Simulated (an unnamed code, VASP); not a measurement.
# InSe: VASP beside the unnamed code

One calculation is typed for both programs; each brings its own data sets. How far apart do they land? The cell is taken from a series of runs on this material, whose earlier steps may have relaxed, scaled, displaced or heated it; both programs get it as it stands.

Program: the unnamed code. Level of theory: plane waves, with VASP 6.6.1 beside it; PBE. Results are calculated unless marked as measured.

**1. Starting point**

It takes space group P-6m2 (No. 187, hexagonal). The conventional cell has a = 4.047 Å, b = 4.047 Å, c = 18.052 Å, α = 90.00°, β = 90.00°, γ = 120.00°. Nearest to In lie 3 Se at 2.65 Å and 1 In at 2.79 Å. Se has 3 In at 2.65 Å nearest. Nearest to Se lie 3 In at 2.65 Å. Farther neighbours and most contacts between anions are not listed.

**2. VASP: single point, PBE**

With cell and atoms fixed, the geometry can't cause a difference; cores, projectors, grids and the points listed under the comparison can.

Lines of VASP's logs that name or quote its potential files are left out.

INCAR

```
SYSTEM = InSe
PREC = Accurate
ENCUT = 400
EDIFF = 1E-06
NELM = 120
ISMEAR = -1
SIGMA = 0.02
LREAL = .FALSE.
ALGO = Normal
GGA = PE
NBANDS = 141
LORBIT = 11
LWAVE = .FALSE.
LCHARG = .FALSE.
ISIF = 2
LASPH = .TRUE.
GGA_COMPAT = .FALSE.
EFERMI = MIDGAP
```

POSCAR

```
InSe
1.0
    6.0709939727     -3.5050900044      0.0000000000
   -0.0000000001      7.0101800088      0.0000000000
    0.0000000000      0.0000000000     18.0520649100
In Se
12 12
Direct
    0.0000000000      0.0000000000      0.5773936800
    0.6666666667      0.3333333333      0.5773936800
    0.3333333333      0.6666666667      0.5773936800
    0.0000000000      0.0000000000      0.4226063200
    0.6666666667      0.3333333333      0.4226063200
    0.3333333333      0.6666666667      0.4226063200
    0.9999999967      0.3333333333      0.9226095100
    0.6666666633      0.6666666667      0.9226095100
    0.3333333300      0.0000000000      0.9226095100
    0.9999999967      0.3333333333      0.0773904900
    0.6666666633      0.6666666667      0.0773904900
    0.3333333300      0.0000000000      0.0773904900
    0.3333333367      0.3333333333      0.8530000700
    0.0000000033      0.6666666667      0.8530000700
    0.6666666700      0.0000000000      0.8530000700
    0.3333333367      0.3333333333      0.1469999300
    0.0000000033      0.6666666667      0.1469999300
    0.6666666700      0.0000000000      0.1469999300
    0.9999999967      0.3333333333      0.6470157200
    0.6666666633      0.6666666667      0.6470157200
    0.3333333300      0.0000000000      0.6470157200
    0.9999999967      0.3333333333      0.3529842800
    0.6666666633      0.6666666667      0.3529842800
    0.3333333300      0.0000000000      0.3529842800
```

KPOINTS

```
Automatic mesh
0
Gamma
3 3 2
0 0 0
```

The projector-augmented-wave data sets are In_d and Se (PBE family, release 64).

The run is started by

```bash
$ export OMP_NUM_THREADS=3
$ mpirun -np 1 vasp_std
```

Numbers of over 12 decimals in the logs are rounded to 6 here.

What it wrote:

```text
[banner, memory and clock lines left out]
running    1 mpi-ranks, on    1 nodes
 distrk:  each k-point on    1 cores,    1 groups
 distr:  one band on    1 cores,    1 groups
 Offloading initialized ...    1 GPUs detected
 POSCAR found type information on POSCAR InSe
 POSCAR found :  2 types and      24 ions
|                                                                             |
|               ----> ADVICE to this user running VASP <----                  |
|                                                                             |
|     You have a (more or less) 'large supercell' and for larger cells it     |
|     might be more efficient to use real-space projection operators.         |
|     Therefore, try LREAL= Auto in the INCAR file.                           |
|     Mind: For very accurate calculation, you might also keep the            |
|     reciprocal projection scheme (i.e. LREAL=.FALSE.).                      |
|                                                                             |

 LDA part: xc-table for (Slater+PW92), standard interpolation
 POSCAR, INCAR and KPOINTS ok, starting setup
 FFT: planning ... GRIDC
 FFT: planning ... GRID_SOFT
 FFT: planning ... GRID
 WAVECAR not read
 entering main loop
       N       E                     dE             d eps       ncg     rms          rms(c)
DAV:   1     0.231058958087E+04    0.23106E+04   -0.84219E+04  1716   0.148E+03
DAV:   2     0.324623553700E+03   -0.19860E+04   -0.19214E+04  1716   0.411E+02
DAV:   3    -0.514412612688E+02   -0.37606E+03   -0.36019E+03  1920   0.201E+02
DAV:   4    -0.861848694220E+02   -0.34744E+02   -0.34116E+02  2008   0.579E+01
DAV:   5    -0.878804515696E+02   -0.16956E+01   -0.16877E+01  2024   0.121E+01    0.190E+01
DAV:   6    -0.852595733299E+02    0.26209E+01   -0.40793E+00  2272   0.158E+01    0.946E+00
DAV:   7    -0.851963167667E+02    0.63257E-01   -0.30718E+00  2480   0.529E+00    0.304E+00
DAV:   8    -0.851871122488E+02    0.92045E-02   -0.29571E-01  2376   0.306E+00    0.177E+00
DAV:   9    -0.851981816042E+02   -0.11069E-01   -0.61289E-02  1984   0.589E-01    0.581E-01
DAV:  10    -0.851973914715E+02    0.79013E-03   -0.61476E-03  2464   0.461E-01    0.379E-01
DAV:  11    -0.851985144735E+02   -0.11230E-02   -0.44830E-03  1872   0.144E-01    0.598E-02
DAV:  12    -0.851985272143E+02   -0.12741E-04   -0.33988E-04  2640   0.522E-02    0.751E-02
DAV:  13    -0.851985713660E+02   -0.44152E-04   -0.78918E-05  1832   0.219E-02    0.269E-02
DAV:  14    -0.851985755191E+02   -0.41531E-05   -0.46269E-06  1600   0.662E-03    0.674E-03
DAV:  15    -0.851985768807E+02   -0.13617E-05   -0.22412E-06  1352   0.498E-03    0.248E-03
DAV:  16    -0.851985771803E+02   -0.29958E-06   -0.30628E-07  1120   0.233E-03
   1 F= -.85198577E+02 E0= -.85198577E+02  d E =-.138794E-08
```

Parts of OUTCAR (step 2):

```text
ion  position               nearest neighbor table
   1  0.000  0.000  0.577-  21 2.65  19 2.65  20 2.65   4 2.79
   2  0.667  0.333  0.577-  19 2.65  21 2.65  20 2.65   5 2.79
   3  0.333  0.667  0.577-  20 2.65  21 2.65  19 2.65   6 2.79
   4  0.000  0.000  0.423-  24 2.65  22 2.65  23 2.65   1 2.79
   5  0.667  0.333  0.423-  22 2.65  24 2.65  23 2.65   2 2.79
   6  0.333  0.667  0.423-  23 2.65  24 2.65  22 2.65   3 2.79
   7  1.000  0.333  0.923-  15 2.65  14 2.65  13 2.65  10 2.79
   8  0.667  0.667  0.923-  15 2.65  13 2.65  14 2.65  11 2.79
   9  0.333  0.000  0.923-  13 2.65  14 2.65  15 2.65  12 2.79
  10  1.000  0.333  0.077-  18 2.65  17 2.65  16 2.65   7 2.79
  11  0.667  0.667  0.077-  18 2.65  16 2.65  17 2.65   8 2.79
  12  0.333  0.000  0.077-  16 2.65  17 2.65  18 2.65   9 2.79
  13  0.333  0.333  0.853-   9 2.65   8 2.65   7 2.65
  14  0.000  0.667  0.853-   9 2.65   7 2.65   8 2.65
  15  0.667  0.000  0.853-   8 2.65   7 2.65   9 2.65
  16  0.333  0.333  0.147-  12 2.65  11 2.65  10 2.65
  17  0.000  0.667  0.147-  12 2.65  10 2.65  11 2.65
  18  0.667  0.000  0.147-  11 2.65  10 2.65  12 2.65
  19  1.000  0.333  0.647-   2 2.65   1 2.65   3 2.65
  20  0.667  0.667  0.647-   3 2.65   1 2.65   2 2.65
  21  0.333  0.000  0.647-   1 2.65   3 2.65   2 2.65
  22  1.000  0.333  0.353-   5 2.65   4 2.65   6 2.65
  23  0.667  0.667  0.353-   6 2.65   4 2.65   5 2.65
  24  0.333  0.000  0.353-   4 2.65   6 2.65   5 2.65

  LATTYP: Found a hexagonal cell.
 ALAT       =     7.0101800088
 C/A-ratio  =     2.5751214501

 Subroutine GETGRP returns: Found 12 space group operations
 (whereof 12 operations were pure point group operations)

The static configuration has the point symmetry D_3h.

 Found      6 irreducible k-points:

   k-points           NKPTS =      6   k-points in BZ     NKDIM =      6   number of bands    NBANDS=    141

   dimension x,y,z NGX =    48 NGY =   48 NGZ =  120
   dimension x,y,z NGXF=    96 NGYF=   96 NGZF=  240

   ENCUT  =  400.0 eV  29.40 Ry    5.42 a.u.  11.43 11.43 29.44*2*pi/ulx,y,z

   NELECT =     228.0000    total number of electrons

 k-points in reciprocal lattice and weights: Automatic mesh
   0.00000000  0.00000000  0.00000000       0.056
   0.33333333  0.00000000  0.00000000       0.333
   0.33333333  0.33333333  0.00000000       0.111
   0.00000000  0.00000000  0.50000000       0.056
   0.33333333  0.00000000  0.50000000       0.333
   0.33333333  0.33333333  0.50000000       0.111

 average (electrostatic) potential at core
       1 -97.9688       2 -97.9688       3 -97.9688       4 -97.9688       5 -97.9688
       6 -97.9688       7 -97.9657       8 -97.9657       9 -97.9657      10 -97.9657
      11 -97.9657      12 -97.9657      13 -54.8534      14 -54.8534      15 -54.8534
      16 -54.8534      17 -54.8534      18 -54.8534      19 -54.8572      20 -54.8572
      21 -54.8572      22 -54.8572      23 -54.8572      24 -54.8572

 E-fermi :   3.3859

 k-point     1 :       0.0000    0.0000    0.0000
  band No.  band energies     occupation
    ...
    110       2.0297      2.00000
    111       2.0782      2.00000
    112       2.0782      2.00000
    113       2.0828      2.00000
    114       3.0275      2.00000
    115       3.7443      0.00000
    116       4.5244      0.00000
    117       5.1716      0.00000
    118       5.1716      0.00000
    119       5.1800      0.00000
    ...

 k-point     2 :       0.3333    0.0000    0.0000
  band No.  band energies     occupation
    ...
    110       1.6953      2.00000
    111       2.1046      2.00000
    112       2.1456      2.00000
    113       2.3759      2.00000
    114       2.8550      2.00000
    115       5.0669      0.00000
    116       5.0856      0.00000
    117       5.1194      0.00000
    118       5.1790      0.00000
    119       5.2627      0.00000
    ...

 k-point     3 :       0.3333    0.3333    0.0000
  band No.  band energies     occupation
    ...
    110       2.1570      2.00000
    111       2.1570      2.00000
    112       2.2964      2.00000
    113       2.2964      2.00000
    114       2.2964      2.00000
    115       4.8752      0.00000
    116       4.8752      0.00000
    117       4.8752      0.00000
    118       5.0526      0.00000
    119       5.0526      0.00000
    ...

  Total        6.9714671      6.9714671      6.5921690     -0.0000000     -0.0000000      0.0000000
  in kB       14.5384767     14.5384767     13.7474788     -0.0000000     -0.0000000      0.0000000
  external PRESSURE =      14.2748107 kB  Pullay stress =       0.0000000 kB

  energy-cutoff  :      400.00
  volume of cell :      768.27
      direct lattice vectors                 reciprocal lattice vectors
     6.070993973 -3.505090004  0.000000000     0.164717673  0.000000000 -0.000000000
    -0.000000000  7.010180009  0.000000000     0.082358837  0.142649689 -0.000000000
     0.000000000  0.000000000 18.052064910    -0.000000000 -0.000000000  0.055395325

 POSITION                                       TOTAL-FORCE (eV/Angst)
 -----------------------------------------------------------------------------------
      0.00000      0.00000     10.42315         0.000000     -0.000000     -0.109103
      4.04733     -0.00000     10.42315         0.000000     -0.000000     -0.109103
      2.02366      3.50509     10.42315         0.000000     -0.000000     -0.109103
      0.00000      0.00000      7.62892         0.000000     -0.000000      0.109103
      4.04733     -0.00000      7.62892         0.000000     -0.000000      0.109103
      2.02366      3.50509      7.62892         0.000000     -0.000000      0.109103
      6.07099     -1.16836     16.65501         0.000000      0.000000      0.110183
      4.04733      2.33673     16.65501        -0.000000      0.000000      0.110183
      2.02366     -1.16836     16.65501         0.000000     -0.000000      0.110183
      6.07099     -1.16836      1.39706        -0.000000      0.000000     -0.110183
      4.04733      2.33673      1.39706        -0.000000     -0.000000     -0.110183
      2.02366     -1.16836      1.39706         0.000000     -0.000000     -0.110183
      2.02366      1.16836     15.39841         0.000000     -0.000000     -0.253533
      0.00000      4.67345     15.39841         0.000000     -0.000000     -0.253533
      4.04733     -2.33673     15.39841         0.000000      0.000000     -0.253533
      2.02366      1.16836      2.65365         0.000000     -0.000000      0.253533
      0.00000      4.67345      2.65365         0.000000     -0.000000      0.253533
      4.04733     -2.33673      2.65365         0.000000      0.000000      0.253533
      6.07099     -1.16836     11.67997         0.000000     -0.000000      0.252058
      4.04733      2.33673     11.67997        -0.000000      0.000000      0.252058
      2.02366     -1.16836     11.67997        -0.000000     -0.000000      0.252058
      6.07099     -1.16836      6.37210         0.000000      0.000000     -0.252058
      4.04733      2.33673      6.37210        -0.000000      0.000000     -0.252058
      2.02366     -1.16836      6.37210         0.000000     -0.000000     -0.252058
 -----------------------------------------------------------------------------------
    total drift:                                0.000074     -0.000016     -0.000001

  FREE ENERGIE OF THE ION-ELECTRON SYSTEM (eV)
  ---------------------------------------------------
  free  energy   TOTEN  =       -85.1985771803 eV

  energy  without entropy=      -85.1985771789  energy(sigma->0) =      -85.19857718

 total charge
# of ion       s       p       d       tot
------------------------------------------
    1        0.859   0.660   9.883  11.402
    2        0.859   0.660   9.883  11.402
    3        0.859   0.660   9.883  11.402
    4        0.859   0.660   9.883  11.402
    5        0.859   0.660   9.883  11.402
    6        0.859   0.660   9.883  11.402
    7        0.859   0.660   9.883  11.402
    8        0.859   0.660   9.883  11.402
    9        0.859   0.660   9.883  11.402
   10        0.859   0.660   9.883  11.402
   11        0.859   0.660   9.883  11.402
   12        0.859   0.660   9.883  11.402
   13        1.470   2.339   0.021   3.830
   14        1.470   2.339   0.021   3.830
   15        1.470   2.339   0.021   3.830
   16        1.470   2.339   0.021   3.830
   17        1.470   2.339   0.021   3.830
   18        1.470   2.339   0.021   3.830
   19        1.470   2.339   0.021   3.830
   20        1.470   2.339   0.021   3.830
   21        1.470   2.339   0.021   3.830
   22        1.470   2.339   0.021   3.830
   23        1.470   2.339   0.021   3.830
   24        1.470   2.339   0.021   3.830
--------------------------------------------------
tot         27.949  35.986 118.853 182.787

[... 3 further parts left out ...]
```

The run ends at a pressure of 1.43 GPa, with forces up to 0.25 eV/Å.

(Part 1 of 2 ends here.)

[Lines on the potential files, build, host, timing and source positions are cut from VASP's logs without a mark.]

[Logs are printed without paths, hosts, clocks, repeated set-up lines and the standing remarks that a program may print on its own settings, such as how far it seeks lower states.]

[Hosts, paths, dates, database ids (printed as entryN), source tags and the programs' standing remarks are cut or masked in the printed files.]

[VASP runs that did not converge can be left out without a line of their own.]
